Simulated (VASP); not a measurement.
# Y7P8 (a cell with a defect) in VASP: a series of runs

The runs below take Y7P8 (a cell with a defect) through single point, with PBEsol.

All numbers are computed with VASP 6.6.1; they aren't measurements. Logs are shortened: lines on timing, memory, paths and dates and some standing lists are left out, and cuts for length are marked.

## 1. Starting point

The cell holds a defect, 15 atoms: a = 8.061 Å, b = 8.061 Å, c = 8.061 Å, α = 60.00°, β = 60.00°, γ = 60.00°.

## 2. Single point, PBEsol

File INCAR:

```
  PREC = Accurate
  ENCUT = 520
  EDIFF = 1E-6
  ISMEAR = 1
  SIGMA = 0.15
  LREAL = Auto
  LASPH = T
  NELM = 100
  ALGO = Fast
  ISIF = 2
  LWAVE = F
  LCHARG = F
  GGA = PS
  NBANDS = 72
```

File KPOINTS:

```
Automatic mesh
0
Gamma
  2 2 2
```

File POSCAR:

```
Y7P8
1.0
    0.0000000000      5.6997880000      5.6997880000
    5.6997880000      0.0000000000      5.6997880000
    5.6997880000      5.6997880000      0.0000000000
Y P
7 8
Direct
    0.2488803970      0.2506843237      0.2504287002
    0.2488302197      0.2506874817      0.7504465956
    0.2488707475      0.7507176583      0.2503665926
    0.2487625856      0.7506614281      0.7504721228
    0.7488248686      0.2506575683      0.2504526484
    0.7488446939      0.2506986225      0.7504129978
    0.7489019767      0.7506525681      0.2504450166
   -0.0010772330      0.0006052857      0.0005524767
    0.0057554772      0.0074306272      0.4936681856
    0.0056243320      0.4938186297      0.0073005347
    0.0057206514      0.4938496835      0.4937047659
    0.4921090048      0.0074386977      0.0072974644
    0.4920101414      0.0074361538      0.4936966954
    0.4921451465      0.4938515257      0.0072765864
    0.4989339954      0.5005993205      0.5005549329
```

Potentials or basis: VASP PAW PBE potentials, release 64 (Y_sv, P).

Launch:

```
cat potpaw_PBE.64/Y_sv/POTCAR potpaw_PBE.64/P/POTCAR > POTCAR
mpirun -np 1 vasp_std > vasp.out
```

OUTCAR:

```text
PREC = Accurate
   ENCUT = 520
   EDIFF = 1E-6
   ISMEAR = 1
   LREAL = Auto
   LASPH = T
   NELM = 100
   ISIF = 2
   GGA = PS

 ion  position               nearest neighbor table
   1  0.249  0.251  0.250-  12 2.77   9 2.77  10 2.77  13 2.77  14 2.77  11 2.77   5 4.03   4 4.03
                             7 4.03   6 4.03   2 4.03   3 4.03   3 4.03   2 4.03   6 4.03   7 4.03
   2  0.249  0.251  0.750-   8 2.85  15 2.85  11 2.85  10 2.85  13 2.85  12 2.85   3 4.03   4 4.03
                             5 4.03   1 4.03   6 4.03   6 4.03   1 4.03   5 4.03   4 4.03   3 4.03
   3  0.249  0.751  0.250-   8 2.85  14 2.85  12 2.85   9 2.85  11 2.85  15 2.85   2 4.03   7 4.03
                             4 4.03   5 4.03   1 4.03   1 4.03   5 4.03   4 4.03   7 4.03   2 4.03
   4  0.249  0.751  0.750-  15 2.85   9 2.85   8 2.85  10 2.85  13 2.85  14 2.85   7 4.03   2 4.03
                             1 4.03   3 4.03   6 4.03   6 4.03   3 4.03   1 4.03   2 4.03   7 4.03
   5  0.749  0.251  0.250-   8 2.85  14 2.85  15 2.85  10 2.85  13 2.85   9 2.85   1 4.03   7 4.03
                             6 4.03   3 4.03   2 4.03   2 4.03   3 4.03   6 4.03   7 4.03   1 4.03
   6  0.749  0.251  0.750-  15 2.85  12 2.85   9 2.85  14 2.85  11 2.85   8 2.85   7 4.03   4 4.03
                             1 4.03   5 4.03   2 4.03   2 4.03   5 4.03   1 4.03   4 4.03   7 4.03
   7  0.749  0.751  0.250-   8 2.85  15 2.85  12 2.85  10 2.85  13 2.85  11 2.85   4 4.03   6 4.03
                             3 4.03   5 4.03   1 4.03   1 4.03   5 4.03   3 4.03   6 4.03   4 4.03
   8  0.999  0.001  0.001-   3 2.85   5 2.85   7 2.85   2 2.85   4 2.85   6 2.85
   9  0.006  0.007  0.494-   1 2.77   4 2.85   6 2.85   3 2.85   5 2.85
  10  0.006  0.494  0.007-   1 2.77   5 2.85   7 2.85   4 2.85   2 2.85
  11  0.006  0.494  0.494-   1 2.77   2 2.85   3 2.85   6 2.85   7 2.85
  12  0.492  0.007  0.007-   1 2.77   7 2.85   3 2.85   6 2.85   2 2.85
  13  0.492  0.007  0.494-   1 2.77   2 2.85   4 2.85   5 2.85   7 2.85
  14  0.492  0.494  0.007-   1 2.77   5 2.85   3 2.85   6 2.85   4 2.85
  15  0.499  0.501  0.501-   6 2.85   4 2.85   2 2.85   7 2.85   5 2.85   3 2.85

  LATTYP: Found a face centered cubic cell.
 ALAT       =    11.3995760000

  Lattice vectors:

 A1 = (   0.0000000000,   5.6997880000,   5.6997880000)
 A2 = (   5.6997880000,   0.0000000000,   5.6997880000)
 A3 = (   5.6997880000,   5.6997880000,   0.0000000000)

Analysis of symmetry for initial positions (statically):
=====================================================================
 Subroutine PRICEL returns:
 Original cell was already a primitive cell.

 Routine SETGRP: Setting up the symmetry group for a
 face centered cubic supercell.

 Subroutine GETGRP returns: Found  1 space group operations
 (whereof  1 operations were pure point group operations)
 out of a pool of 48 trial point group operations.

The static configuration has the point symmetry C_1 .

Analysis of symmetry for dynamics (positions and initial velocities):
=====================================================================
 Subroutine PRICEL returns:
 Original cell was already a primitive cell.

 Routine SETGRP: Setting up the symmetry group for a
 face centered cubic supercell.

 Subroutine GETGRP returns: Found  1 space group operations
 (whereof  1 operations were pure point group operations)
 out of a pool of 48 trial point group operations.

The dynamic configuration has the point symmetry C_1 .

 Subroutine INISYM returns: Found  1 space group operations
 (whereof  1 operations are pure point group operations),
 and found     1 'primitive' translations

----------------------------------------------------------------------------------------

                                     Primitive cell

  volume of cell :     370.3447

  direct lattice vectors                    reciprocal lattice vectors
     0.000000000  5.699788000  5.699788000    -0.087722561  0.087722561  0.087722561
     5.699788000  0.000000000  5.699788000     0.087722561 -0.087722561  0.087722561
     5.699788000  5.699788000  0.000000000     0.087722561  0.087722561 -0.087722561

  length of vectors
     8.060717492  8.060717492  8.060717492     0.151939932  0.151939932  0.151939932

  position of ions in fractional coordinates (direct lattice)
     0.248880397  0.250684324  0.250428700
     0.248830220  0.250687482  0.750446596
     0.248870747  0.750717658  0.250366593
     0.248762586  0.750661428  0.750472123
[... 50 lines left out ...]

 Subroutine IBZKPT returns following result:
 ===========================================

 Found      8 irreducible k-points:

 Following reciprocal coordinates:
            Coordinates               Weight
  0.000000  0.000000  0.000000      1.000000
  0.500000  0.000000  0.000000      1.000000
  0.000000  0.500000  0.000000      1.000000
  0.000000  0.000000  0.500000      1.000000
  0.500000  0.500000  0.500000      1.000000
  0.500000  0.500000  0.000000      1.000000
  0.000000  0.500000  0.500000      1.000000
  0.500000  0.000000  0.500000      1.000000
   k-points           NKPTS =      8   k-points in BZ     NKDIM =      8   number of bands    NBANDS=     72
   number of dos      NEDOS =    301   number of ions     NIONS =     15
   total plane-waves  NPLWV = 216000
   dimension x,y,z NGX =    60 NGY =   60 NGZ =   60
   dimension x,y,z NGXF=   120 NGYF=  120 NGZF=  120
   ions per type =               7   8
   NGX,Y,Z   is equivalent  to a cutoff of  12.37, 12.37, 12.37 a.u.
   NGXF,Y,Z  is equivalent  to a cutoff of  24.75, 24.75, 24.75 a.u.
 SYSTEM =  unknown system
   PREC   = accura    normal or accurate (medium, high low for compatibility)
   ISTART =      0    job   : 0-new  1-cont  2-samecut
   ICHARG =      2    charge: 1-file 2-atom 10-const
   ISPIN  =      1    spin polarized calculation?
   LNONCOLLINEAR =      F non collinear calculations
   LSORBIT =      F    spin-orbit coupling
   LASPH  =      T    aspherical Exc in radial PAW
   ENCUT  =  520.0 eV  38.22 Ry    6.18 a.u.  14.99 14.99 14.99*2*pi/ulx,y,z
   NELM   =    100;   NELMIN=  2; NELMDL= -5     # of ELM steps
   EDIFF  = 0.1E-05   stopping-criterion for ELM
   LREAL  =      T    real-space projection
   EDIFFG = 0.1E-04   stopping-criterion for IOM
   NSW    =      0    number of steps for IOM
   IBRION =     -1    ionic relax: 0-MD 1-quasi-New 2-CG
   NFREE  =      0    steps in history (QN), initial steepest desc. (CG)
   ISIF   =      2    stress and relaxation
   ISYM   =      2    0-nonsym 1-usesym 2-fastsym
   POTIM  = 0.5000    time-step for ionic-motion
   TEBEG  =    0.0;   TEEND  =   0.0 temperature during run
   PSTRESS=    0.0 pullay stress
   NELECT =     117.0000    total number of electrons
   NUPDOWN=      -1.0000    fix difference up-down
   EMIN   =  10.00;   EMAX   =-10.00  energy-range for DOS
   EFERMI =   0.00;   METHOD = LEGACY
   ISMEAR =     1;   SIGMA  =   0.15  broadening in eV -4-tet -1-fermi 0-gaus
   EFERMI_NEDOS =   21; number of points for ismear=-14 and -15
   IALGO  =     68    algorithm
   IMIX   =      4    mixing-type and parameters
     AMIX     =   0.40;   BMIX     =  1.00
     AMIX_MAG =   1.60;   BMIX_MAG =  1.00
  volume/ion in A,a.u.               =      24.69       166.61
  Fermi-wavevector in a.u.,A,eV,Ry     =   1.114983  2.107012 16.914575  1.243186
  Thomas-Fermi vector in A             =   2.251583
   LORBIT       =      0    0 simple, 1 ext, 2 COOP (PROOUT), +10 PAW based schemes
   GGA     = PS    functional components
   LHFCALC =     F    Hartree Fock is set to
   AEXX    =    0.0000 exact exchange contribution
   IVDW    =     0    specifies the selected vdW correction
   LEPSILON=     F    determine dielectric tensor
   LRPA    =     F    only Hartree local field effects (RPA)
 non-spin polarized calculation
 RMM-DIIS sequential band-by-band and
 Methfessel and Paxton  Order N= 1 SIGMA  =   0.15
  energy-cutoff  :      520.00
  volume of cell :      370.34
 maximum number of plane-waves:     10002
 NGX is ok and might be reduce to    60
   NGX = 29   NGY = 29   NGZ = 29

 number of electron     117.0000003 magnetization

 Free energy of the ion-electron system (eV)
  ---------------------------------------------------
  ext. energy  EPLUGINS =         0.00000000
  ---------------------------------------------------
  free energy    TOTEN  =      -112.76733657 eV

  energy without entropy =     -112.78906300  energy(sigma->0) =     -112.77457871

 E-fermi :   3.3211     XC(G=0):  -9.7426

 val. band max:        3.2454881073   @ k =   0.5000   0.0000   0.5000
 cond. band min:       3.4706519918   @ k =   0.0000   0.5000   0.0000
 fundamental gap:      0.2251638845
 Fermi energy:         3.3211437352

 k-point     1 :       0.0000    0.0000    0.0000
  band No.  band energies     occupation
      1     -38.5397      2.00000
      2     -38.5288      2.00000
      3     -38.5288      2.00000
      4     -38.5287      2.00000
      5     -38.5237      2.00000
      6     -38.5237      2.00000
[... 573 lines left out ...]
     69       6.7636      0.00000
     70       6.9509      0.00000
 [bands above 70 left out]

------------------------ aborting loop because EDIFF is reached ----------------------------------------

  FORCE on cell =-STRESS in cart. coord.  units (eV):
  Direction    XX          YY          ZZ          XY          YZ          ZX
  --------------------------------------------------------------------------------------
  -------------------------------------------------------------------------------------
  Total       -7.6797596     -7.6806634     -7.6808758     -0.0054615      0.0006828     -0.0041027
  in kB      -33.2240141    -33.2279242    -33.2288431     -0.0236276      0.0029539     -0.0177488
  external PRESSURE =     -33.2269271 kB  Pullay stress =       0.0000000 kB

 VOLUME and BASIS-vectors are now :
 -----------------------------------------------------------------------------
  energy-cutoff  :      520.00
  volume of cell :      370.34
      direct lattice vectors                 reciprocal lattice vectors
     0.000000000  5.699788000  5.699788000    -0.087722561  0.087722561  0.087722561
     5.699788000  0.000000000  5.699788000     0.087722561 -0.087722561  0.087722561
     5.699788000  5.699788000  0.000000000     0.087722561  0.087722561 -0.087722561

 POSITION                                       TOTAL-FORCE (eV/Angst)
 -----------------------------------------------------------------------------------
      2.85624      2.84596      2.84741         0.001101      0.000074     -0.000521
      5.70625      5.69567      2.84715         0.000032      0.000209      0.000737
      5.70597      2.84555      5.69744         0.000618      0.001426     -0.000630
      8.55614      5.69543      5.69651        -0.000735      0.000583      0.001009
      2.85622      5.69567      5.69684         0.001262      0.000581      0.000174
      5.70612      8.54545      5.69719         0.000242     -0.000509     -0.000152
      5.70604      5.69607      8.54714         0.001064     -0.001996     -0.001694
      0.00660      5.69680      5.69710        -0.001676     -0.000637     -0.000281
      2.85616      2.84661      0.07516         0.001662     -0.000666      0.011867
      2.85627      0.07367      2.84672         0.001128      0.013132      0.001021
      5.62885      2.84662      2.84745        -0.013032     -0.000141     -0.000553
      0.08399      2.84651      2.84732         0.010678      0.000590      0.000631
      2.85635      5.61832      2.84674        -0.000286     -0.011076      0.000852
      2.85632      2.84660      5.61997        -0.000583     -0.000662     -0.012240
      5.70637      5.69687      5.69713        -0.001475     -0.000909     -0.000221
 -----------------------------------------------------------------------------------
    total drift:                               -0.004916      0.001262      0.001000

  FREE ENERGIE OF THE ION-ELECTRON SYSTEM (eV)
  ---------------------------------------------------
  free  energy   TOTEN  =      -112.7673365687 eV

  energy  without entropy=     -112.7890630045  energy(sigma->0) =     -112.77457871
```

It took 15 min on 1 thread of Intel Xeon Platinum 8259CL at 2.50GHz (Skylake/Cascade Lake), shared host; peak memory 0.55 GiB.

What came out:

```
Free energy            : -112.7673 eV
Pressure               : -3.3 GPa
Largest force          : 0.013 eV/Å
Band gap on the k mesh : none (metal or under the smearing width)
```

Forces on the atoms (eV/Å):
```
Y    0.001  0.000 -0.001
Y    0.000  0.000  0.001
Y    0.001  0.001 -0.001
Y   -0.001  0.001  0.001
Y    0.001  0.001  0.000
Y    0.000 -0.001  0.000
Y    0.001 -0.002 -0.002
P   -0.002 -0.001  0.000
P    0.002 -0.001  0.012
P    0.001  0.013  0.001
P   -0.013  0.000 -0.001
P    0.011  0.001  0.001
P    0.000 -0.011  0.001
P   -0.001 -0.001 -0.012
P   -0.001 -0.001  0.000
```

Levels at points of the mesh, in eV from the Fermi level:
| k point | band 55 | band 56 | band 57 | band 58 | band 59 | band 60 | band 61 | band 62 |
| --- | --- | --- | --- | --- | --- | --- | --- | --- |
| (0.00, 0.00, 0.00) | -0.24 | -0.24 | -0.24 | 0.22 | 0.22 | 0.22 | 0.82 | 0.82 |
| (0.50, 0.00, 0.00) | -0.95 | -0.95 | -0.94 | -0.94 | 0.15 | 0.15 | 1.90 | 2.01 |
| (0.00, 0.50, 0.00) | -0.95 | -0.95 | -0.94 | -0.94 | 0.15 | 0.15 | 1.90 | 2.01 |
| (0.00, 0.00, 0.50) | -0.95 | -0.95 | -0.94 | -0.94 | 0.15 | 0.15 | 1.90 | 2.01 |
| (0.50, 0.50, 0.50) | -0.95 | -0.95 | -0.94 | -0.94 | 0.15 | 0.15 | 1.90 | 2.01 |
| (0.50, 0.50, 0.00) | -1.25 | -0.62 | -0.12 | -0.12 | -0.08 | -0.08 | 0.61 | 1.48 |
| (0.00, 0.50, 0.50) | -1.25 | -0.62 | -0.12 | -0.12 | -0.08 | -0.08 | 0.61 | 1.48 |
| (0.50, 0.00, 0.50) | -1.25 | -0.62 | -0.12 | -0.12 | -0.08 | -0.08 | 0.61 | 1.48 |

Caveat: the k mesh is coarse (spacing up to 0.48 Å⁻¹), so the values aren't converged; the PAW data sets were made with another functional, which shifts forces and pressure a little.

## 3. Single point, PBEsol

File INCAR:

```
PREC = Accurate ; ENCUT = 520
EDIFF = 1E-7 ; ISMEAR = 1
SIGMA = 0.15 ; LREAL = Auto
LASPH = T ; NELM = 60
ALGO = Fast ; ISIF = 2
LWAVE = F ; LCHARG = F
GGA = PS ; NBANDS = 72
```

KPOINTS is that of step 2.

File POSCAR:

```
Y7P8
1.0
    0.0000000000      5.6997880000      5.6997880000
    5.6997880000      0.0000000000      5.6997880000
    5.6997880000      5.6997880000      0.0000000000
Y P
7 8
Direct
    0.2490315429      0.2637778809      0.2504612452
    0.2318367806      0.2554034466      0.7578847669
    0.2489433818      0.7322431115      0.2503765930
    0.2657814642      0.7458470385      0.7427706083
    0.7564363797      0.2554040606      0.2332841151
    0.7485904739      0.1787627891      0.7500173691
    0.7413228352      0.7458477403      0.2672264302
   -0.0049703603     -0.0052456337     -0.0035252188
    0.0340545999      0.0013742616      0.4653388863
    0.0000145619      0.5132915470      0.0014607561
   -0.0080826690      0.4935745856      0.5073619405
    0.4639111139      0.0013742616      0.0354836004
    0.4984885403      0.0149682760      0.4999350853
    0.5059286416      0.4935753751     -0.0066498965
    0.5029498466      0.4868388965      0.5043951635
```

Potentials or basis: VASP PAW PBE potentials, release 64 (Y_sv, P).

Launch:

```
cat potpaw_PBE.64/Y_sv/POTCAR potpaw_PBE.64/P/POTCAR > POTCAR
mpirun -np 1 vasp_std > vasp.out
```

Wall time 27 min (1 thread of Intel Xeon Platinum 8259CL at 2.50GHz (Skylake/Cascade Lake), shared host); peak memory 0.56 GiB.

It converged, with:

- Free energy: -112.2182 eV
- Pressure: -3.4 GPa
- Largest force: 1.305 eV/Å
- Band gap on the k mesh: none (metal or under the smearing width)

Forces on the atoms (eV/Å):
```
Y   -0.189  0.004 -0.189
Y   -0.125  0.077 -0.022
Y    0.048 -0.009  0.048
Y   -0.006 -0.070 -0.121
Y   -0.022  0.077 -0.126
Y    0.923  0.027  0.922
Y   -0.121 -0.070 -0.006
P    0.036  0.128  0.035
P    0.225 -0.002 -0.294
P   -0.129  0.171 -0.128
P   -0.142  0.000 -0.107
P   -0.295 -0.001  0.225
P   -0.133 -0.188 -0.132
P   -0.108 -0.001 -0.142
P    0.038 -0.144  0.037
```

Stress tensor (GPa, compression positive):
```
-2.89 -0.01 -0.52
-0.01 -4.39 -0.01
-0.52 -0.01 -2.89
```

Levels at points of the mesh, in eV from the Fermi level:
| k point | band 55 | band 56 | band 57 | band 58 | band 59 | band 60 | band 61 | band 62 |
| --- | --- | --- | --- | --- | --- | --- | --- | --- |
| (0.00, 0.00, 0.00) | -0.38 | -0.33 | -0.29 | 0.26 | 0.29 | 0.48 | 0.66 | 0.70 |
| (0.50, 0.00, 0.00) | -1.02 | -0.93 | -0.82 | -0.69 | 0.07 | 0.28 | 1.69 | 1.75 |
| (0.00, 0.50, 0.00) | -0.92 | -0.91 | -0.81 | -0.79 | 0.07 | 0.08 | 1.82 | 1.91 |
| (0.00, 0.00, 0.50) | -1.02 | -0.93 | -0.82 | -0.69 | 0.07 | 0.28 | 1.69 | 1.75 |
| (0.50, 0.50, 0.50) | -0.92 | -0.91 | -0.81 | -0.79 | 0.07 | 0.08 | 1.82 | 1.92 |
| (0.50, 0.50, 0.00) | -1.04 | -0.57 | -0.28 | -0.22 | -0.10 | 0.08 | 0.72 | 1.35 |
| (0.00, 0.50, 0.50) | -1.04 | -0.57 | -0.28 | -0.22 | -0.10 | 0.08 | 0.72 | 1.35 |
| (0.50, 0.00, 0.50) | -1.21 | -0.69 | -0.35 | -0.19 | -0.14 | -0.11 | 0.64 | 1.79 |

Caveat: the k mesh is coarse (spacing up to 0.48 Å⁻¹), so the values aren't converged; the PAW data sets were made with another functional, which shifts forces and pressure a little.
